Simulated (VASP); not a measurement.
# TiCd (P4/nmm) in VASP: notebook

TiCd is run at these levels: PBEsol; tasks: electric field gradients.

Program: VASP 6.6.1. These are calculated values, not measurements. Logs are shortened: lines on timing, memory, paths and dates and some standing lists are left out, and cuts for length are marked.

## (1) The cell of the first run

Symmetry: P4/nmm, No. 129, tetragonal system. Conventional cell: a = 2.914 Å, b = 2.914 Å, c = 8.984 Å, α = 90.00°, β = 90.00°, γ = 90.00°. Ti (site symmetry 4mm) has 8 Ti at 2.83 to 2.91 Å and 4 Cd at 3.13 Å within 3.7 Å. Cd (site symmetry 4mm) has 8 Cd at 2.91 to 3.11 Å and 4 Ti at 3.13 Å within 3.8 Å.

## (2) Electric field gradients, PBEsol (19.07 Å³/atom)

Contents of INCAR:

```
ALGO = Normal
EDIFF = 1E-8
ENCUT = 520
GGA = PS
ISIF = 2
ISMEAR = -1
LASPH = T
LCHARG = F
LEFG = T
LREAL = F
LWAVE = F
NBANDS = 32
NELM = 60
PREC = Accurate
SIGMA = 0.08
```

Contents of KPOINTS:

```
k-points
0
Gamma
  11 11 4
```

Contents of POSCAR:

```
TiCd
1.0
    2.9136479114      0.0000000000      0.0000000000
    0.0000000000      2.9136479114      0.0000000000
    0.0000000000      0.0000000000      8.9837477268
Ti Cd
2 2
Direct
    0.0000000000      0.5000000000      0.6080000000
    0.5000000000      0.0000000000      0.3920000000
    0.0000000000      0.5000000000      0.1300000000
    0.5000000000      0.0000000000      0.8700000000
```

Potentials or basis: VASP PAW PBE potentials, release 64 (Ti_sv, Cd).

Run with:

```
cat potpaw_PBE.64/Ti_sv/POTCAR potpaw_PBE.64/Cd/POTCAR > POTCAR
mpirun -np 1 vasp_std > vasp.out
```

OUTCAR:

```text
EDIFF = 1E-8
   ENCUT = 520
   GGA = PS
   ISIF = 2
   ISMEAR = -1
   LASPH = T
   LREAL = F
   NELM = 60
   PREC = Accurate

 ion  position               nearest neighbor table
   1  0.000  0.500  0.608-   2 2.83   2 2.83   2 2.83   2 2.83   4 3.13   4 3.13   4 3.13   4 3.13

   2  0.500  0.000  0.392-   1 2.83   1 2.83   1 2.83   1 2.83   3 3.13   3 3.13   3 3.13   3 3.13

   3  0.000  0.500  0.130-   4 3.11   4 3.11   4 3.11   4 3.11   2 3.13   2 3.13   2 3.13   2 3.13

   4  0.500  0.000  0.870-   3 3.11   3 3.11   3 3.11   3 3.11   1 3.13   1 3.13   1 3.13   1 3.13

  LATTYP: Found a simple tetragonal cell.
 ALAT       =     2.9136479114
 C/A-ratio  =     3.0833333333

  Lattice vectors:

 A1 = (   2.9136479114,   0.0000000000,   0.0000000000)
 A2 = (   0.0000000000,   2.9136479114,   0.0000000000)
 A3 = (   0.0000000000,   0.0000000000,   8.9837477268)

Analysis of symmetry for initial positions (statically):
=====================================================================
 Subroutine PRICEL returns:
 Original cell was already a primitive cell.

 Routine SETGRP: Setting up the symmetry group for a
 simple tetragonal supercell.

 Subroutine GETGRP returns: Found 16 space group operations
 (whereof  8 operations were pure point group operations)
 out of a pool of 16 trial point group operations.

The static configuration has the point symmetry D_2d.
 The point group associated with its full space group is D_4h.

Analysis of symmetry for dynamics (positions and initial velocities):
=====================================================================
 Subroutine PRICEL returns:
 Original cell was already a primitive cell.

 Routine SETGRP: Setting up the symmetry group for a
 simple tetragonal supercell.

 Subroutine GETGRP returns: Found 16 space group operations
 (whereof  8 operations were pure point group operations)
 out of a pool of 16 trial point group operations.

The dynamic configuration has the point symmetry D_2d.
 The point group associated with its full space group is D_4h.

 Subroutine INISYM returns: Found 16 space group operations
 (whereof  8 operations are pure point group operations),
 and found     1 'primitive' translations

----------------------------------------------------------------------------------------

                                     Primitive cell

  volume of cell :      76.2661

  direct lattice vectors                    reciprocal lattice vectors
     2.913647911  0.000000000  0.000000000     0.343212368  0.000000000  0.000000000
     0.000000000  2.913647911  0.000000000     0.000000000  0.343212368  0.000000000
     0.000000000  0.000000000  8.983747727     0.000000000  0.000000000  0.111312119

  length of vectors
     2.913647911  2.913647911  8.983747727     0.343212368  0.343212368  0.111312119

  position of ions in fractional coordinates (direct lattice)
     0.000000000  0.500000000  0.608000000
     0.500000000  0.000000000  0.392000000
     0.000000000  0.500000000  0.130000000
     0.500000000  0.000000000  0.870000000

  ion indices of the primitive-cell ions
   primitive index   ion index
                 1           1
                 2           2
                 3           3
                 4           4

----------------------------------------------------------------------------------------

 KPOINTS: k-points

Automatic generation of k-mesh.
 Grid dimensions read from file:
 generate k-points for:   11   11    4

 Generating k-lattice:

  Cartesian coordinates                     Fractional coordinates (reciprocal lattice)
     0.031201124  0.000000000  0.000000000     0.090909091  0.000000000  0.000000000
     0.000000000  0.031201124  0.000000000     0.000000000  0.090909091  0.000000000
     0.000000000  0.000000000  0.027828030     0.000000000  0.000000000  0.250000000

  Length of vectors
     0.031201124  0.031201124  0.027828030

  Shift w.r.t. Gamma in fractional coordinates (k-lattice)
     0.000000000  0.000000000  0.000000000

 Subroutine IBZKPT returns following result:
 ===========================================

 Found     63 irreducible k-points:

 Following reciprocal coordinates:
            Coordinates               Weight
  0.000000  0.000000  0.000000      1.000000
  0.090909  0.000000  0.000000      4.000000
  0.181818  0.000000  0.000000      4.000000
  0.272727  0.000000  0.000000      4.000000
  0.363636  0.000000  0.000000      4.000000
  0.454545  0.000000  0.000000      4.000000
[... 16 lines left out ...]
  0.090909  0.000000  0.250000      8.000000
  0.181818  0.000000  0.250000      8.000000
 [... further k-points ...]
   k-points           NKPTS =     63   k-points in BZ     NKDIM =     63   number of bands    NBANDS=     32
   number of dos      NEDOS =    301   number of ions     NIONS =      4
   total plane-waves  NPLWV =  40320
   dimension x,y,z NGX =    24 NGY =   24 NGZ =   70
   dimension x,y,z NGXF=    48 NGYF=   48 NGZF=  140
   ions per type =               2   2
   NGX,Y,Z   is equivalent  to a cutoff of  13.69, 13.69, 12.95 a.u.
   NGXF,Y,Z  is equivalent  to a cutoff of  27.39, 27.39, 25.91 a.u.
 SYSTEM =  unknown system
   PREC   = accura    normal or accurate (medium, high low for compatibility)
   ISTART =      0    job   : 0-new  1-cont  2-samecut
   ICHARG =      2    charge: 1-file 2-atom 10-const
   ISPIN  =      1    spin polarized calculation?
   LNONCOLLINEAR =      F non collinear calculations
   LSORBIT =      F    spin-orbit coupling
   LASPH  =      T    aspherical Exc in radial PAW
   ENCUT  =  520.0 eV  38.22 Ry    6.18 a.u.   5.42  5.42 16.70*2*pi/ulx,y,z
   NELM   =     60;   NELMIN=  2; NELMDL= -5     # of ELM steps
   EDIFF  = 0.1E-07   stopping-criterion for ELM
   LREAL  =      F    real-space projection
   EDIFFG = 0.1E-06   stopping-criterion for IOM
   NSW    =      0    number of steps for IOM
   IBRION =     -1    ionic relax: 0-MD 1-quasi-New 2-CG
   NFREE  =      0    steps in history (QN), initial steepest desc. (CG)
   ISIF   =      2    stress and relaxation
   ISYM   =      2    0-nonsym 1-usesym 2-fastsym
   POTIM  = 0.5000    time-step for ionic-motion
   TEBEG  =    0.0;   TEEND  =   0.0 temperature during run
   PSTRESS=    0.0 pullay stress
   NELECT =      48.0000    total number of electrons
   NUPDOWN=      -1.0000    fix difference up-down
   EMIN   =  10.00;   EMAX   =-10.00  energy-range for DOS
   EFERMI =   0.00;   METHOD = LEGACY
   ISMEAR =    -1;   SIGMA  =   0.08  broadening in eV -4-tet -1-fermi 0-gaus
   EFERMI_NEDOS =   21; number of points for ismear=-14 and -15
   IALGO  =     38    algorithm
   IMIX   =      4    mixing-type and parameters
     AMIX     =   0.40;   BMIX     =  1.00
     AMIX_MAG =   1.60;   BMIX_MAG =  1.00
  volume/ion in A,a.u.               =      19.07       128.67
  Fermi-wavevector in a.u.,A,eV,Ry     =   1.402958  2.651206 26.780228  1.968291
  Thomas-Fermi vector in A             =   2.525668
   LORBIT       =      0    0 simple, 1 ext, 2 COOP (PROOUT), +10 PAW based schemes
   GGA     = PS    functional components
   LHFCALC =     F    Hartree Fock is set to
   AEXX    =    0.0000 exact exchange contribution
   IVDW    =     0    specifies the selected vdW correction
   LEPSILON=     F    determine dielectric tensor
   LRPA    =     F    only Hartree local field effects (RPA)
 non-spin polarized calculation
  energy-cutoff  :      520.00
  volume of cell :       76.27
 maximum number of plane-waves:      2084
 NGX is ok and might be reduce to    24
   NGX = 11   NGY = 11   NGZ = 33

 number of electron      48.0000003 magnetization

 Free energy of the ion-electron system (eV)
  ---------------------------------------------------
  ext. energy  EPLUGINS =         0.00000000
  ---------------------------------------------------
  free energy    TOTEN  =       -19.39363607 eV

  energy without entropy =      -19.33511698  energy(sigma->0) =      -19.36437652

 E-fermi :   5.3058     XC(G=0): -11.5293

 val. band max:        5.3050887357   @ k =   0.2727   0.1818   0.5000
 cond. band min:       5.3189581062   @ k =   0.4545   0.1818   0.0000
 fundamental gap:      0.0138693705
 Fermi energy:         5.3058495688

 k-point     1 :       0.0000    0.0000    0.0000
  band No.  band energies     occupation
      1     -51.4487      2.00000
      2     -51.3393      2.00000
      3     -27.9021      2.00000
      4     -27.6409      2.00000
      5     -27.6409      2.00000
      6     -27.5400      2.00000
[... 24 lines left out ...]
     31       8.0416      0.00000
     32       8.3859      0.00000

 k-point     2 :       0.0909    0.0000    0.0000
  band No.  band energies     occupation
      1     -51.4433      2.00000
      2     -51.3383      2.00000
      3     -27.8980      2.00000
      4     -27.6834      2.00000
      5     -27.6353      2.00000
      6     -27.5267      2.00000
[... 24 lines left out ...]
     31       8.2807      0.00000
     32       8.4003      0.00000

 k-point     3 :       0.1818    0.0000    0.0000
  band No.  band energies     occupation
      1     -51.4284      2.00000
      2     -51.3361      2.00000
      3     -27.8922      2.00000
      4     -27.7729      2.00000
      5     -27.6193      2.00000
      6     -27.5681      2.00000
[... 24 lines left out ...]
     31       8.2758      0.00000
     32       9.0001      0.00000

 k-point     4 :       0.2727    0.0000    0.0000
  band No.  band energies     occupation
      1     -51.4070      2.00000
      2     -51.3350      2.00000
      3     -27.9058      2.00000
      4     -27.8733      2.00000
      5     -27.6229      2.00000
      6     -27.5960      2.00000
[... 654 lines left out ...]
     31       8.0313      0.00000
     32       8.3859      0.00000

 k-point    23 :       0.0909    0.0000    0.2500
  band No.  band energies     occupation
      1     -51.4433      2.00000
      2     -51.3383      2.00000
      3     -27.8980      2.00000
      4     -27.6834      2.00000
      5     -27.6353      2.00000
      6     -27.5267      2.00000
[... 24 lines left out ...]
     31       8.1907      0.00000
     32       8.2820      0.00000

 k-point    24 :       0.1818    0.0000    0.2500
  band No.  band energies     occupation
      1     -51.4284      2.00000
      2     -51.3361      2.00000
      3     -27.8922      2.00000
      4     -27.7730      2.00000
      5     -27.6193      2.00000
      6     -27.5680      2.00000
[... 24 lines left out ...]
     31       8.2735      0.00000
     32       8.4580      0.00000

 [... further k-points ...]

------------------------ aborting loop because EDIFF is reached ----------------------------------------

  FORCE on cell =-STRESS in cart. coord.  units (eV):
  Direction    XX          YY          ZZ          XY          YZ          ZX
  --------------------------------------------------------------------------------------
  -------------------------------------------------------------------------------------
  Total       -1.8982250     -1.8982250     -1.7200677      0.0000000      0.0000000      0.0000000
  in kB      -39.8773773    -39.8773773    -36.1346990      0.0000000      0.0000000      0.0000000
  external PRESSURE =     -38.6298178 kB  Pullay stress =       0.0000000 kB

 VOLUME and BASIS-vectors are now :
 -----------------------------------------------------------------------------
  energy-cutoff  :      520.00
  volume of cell :       76.27
      direct lattice vectors                 reciprocal lattice vectors
     2.913647911  0.000000000  0.000000000     0.343212368  0.000000000  0.000000000
     0.000000000  2.913647911  0.000000000     0.000000000  0.343212368  0.000000000
     0.000000000  0.000000000  8.983747727     0.000000000  0.000000000  0.111312119

 POSITION                                       TOTAL-FORCE (eV/Angst)
 -----------------------------------------------------------------------------------
      0.00000      1.45682      5.46212         0.000000      0.000000      0.067562
      1.45682      0.00000      3.52163        -0.000000     -0.000000     -0.067562
      0.00000      1.45682      1.16789         0.000000     -0.000000      0.253008
      1.45682      0.00000      7.81586        -0.000000     -0.000000     -0.253008
 -----------------------------------------------------------------------------------
    total drift:                                0.000000      0.000000      0.000000

  FREE ENERGIE OF THE ION-ELECTRON SYSTEM (eV)
  ---------------------------------------------------
  free  energy   TOTEN  =       -19.3936360673 eV

  energy  without entropy=      -19.3351169817  energy(sigma->0) =      -19.36437652

 Electric field gradients (V/A^2)
---------------------------------------------------------------------
 ion       V_xx      V_yy      V_zz      V_xy      V_xz      V_yz
---------------------------------------------------------------------
   1       0.607     0.607    -1.215    -0.000     0.000    -0.000
   2       0.607     0.607    -1.215     0.000     0.000    -0.000
   3      18.955    18.955   -37.910     0.000    -0.000     0.000
   4      18.955    18.955   -37.910     0.000    -0.000     0.000
---------------------------------------------------------------------

 Electric field gradients after diagonalization (V/A^2)
 (convention: |V_zz| > |V_xx| > |V_yy|)
----------------------------------------------------------------------
 ion       V_xx      V_yy      V_zz     asymmetry (V_yy - V_xx)/ V_zz
----------------------------------------------------------------------
   1       0.607     0.607    -1.215       0.000
   2       0.607     0.607    -1.215       0.000
   3      18.955    18.955   -37.910       0.000
   4      18.955    18.955   -37.910       0.000
----------------------------------------------------------------------

           NMR quadrupolar parameters

 Cq : quadrupolar parameter    Cq=e*Q*V_zz/h
 eta: asymmetry parameters     (V_yy - V_xx)/ V_zz
 Q  : nuclear electric quadrupole moment in mb (millibarn)
----------------------------------------------------------------------
 ion       Cq(MHz)       eta       Q (mb)
----------------------------------------------------------------------
   1      -0.003       0.000       1.000
   2      -0.003       0.000       1.000
   3      -0.092       0.000       1.000
   4      -0.092       0.000       1.000
----------------------------------------------------------------------
```

It took 3.9 min on 1 thread of Oxide Virtual Turin-like, shared host; peak memory 0.23 GiB.

What came out:

```
Free energy                             : -19.3936 eV
Pressure                                : -3.9 GPa
Largest force                           : 0.253 eV/Å
Band gap on the k mesh                  : zero (bands 24 and 25 overlap by 0.56 eV)
Largest electric field gradient by atom : Ti -1.2; Cd -37.9 V/Å²
```

Forces on the atoms (eV/Å):
```
Ti   0.000  0.000  0.068
Ti   0.000  0.000 -0.068
Cd   0.000  0.000  0.253
Cd   0.000  0.000 -0.253
```

Levels at points of the mesh, in eV from the Fermi level:
| k point | band 22 | band 23 | band 24 | band 25 | band 26 | band 27 |
| --- | --- | --- | --- | --- | --- | --- |
| (0.00, 0.00, 0.00) | -1.92 | -1.46 | -0.31 | 0.06 | 1.16 | 1.16 |
| (0.00, 0.00, 0.50) | -2.77 | -1.46 | -0.86 | 0.06 | 1.17 | 1.17 |

Electric field gradients, principal values (V/Å²):
```
atom   least  middle  greatest (by size)
1 Ti   0.607   0.607              -1.215
2 Ti   0.607   0.607              -1.215
3 Cd  18.955  18.955             -37.910
4 Cd  18.955  18.955             -37.910
```

Caveat: the cell stands under tension; without QUAD_EFG the Cq values of the log hold for a quadrupole moment of 1 mb, not for the nuclei; the PAW data sets were made with another functional, which shifts forces and pressure a little.

(Part 1 of 2 ends here.)
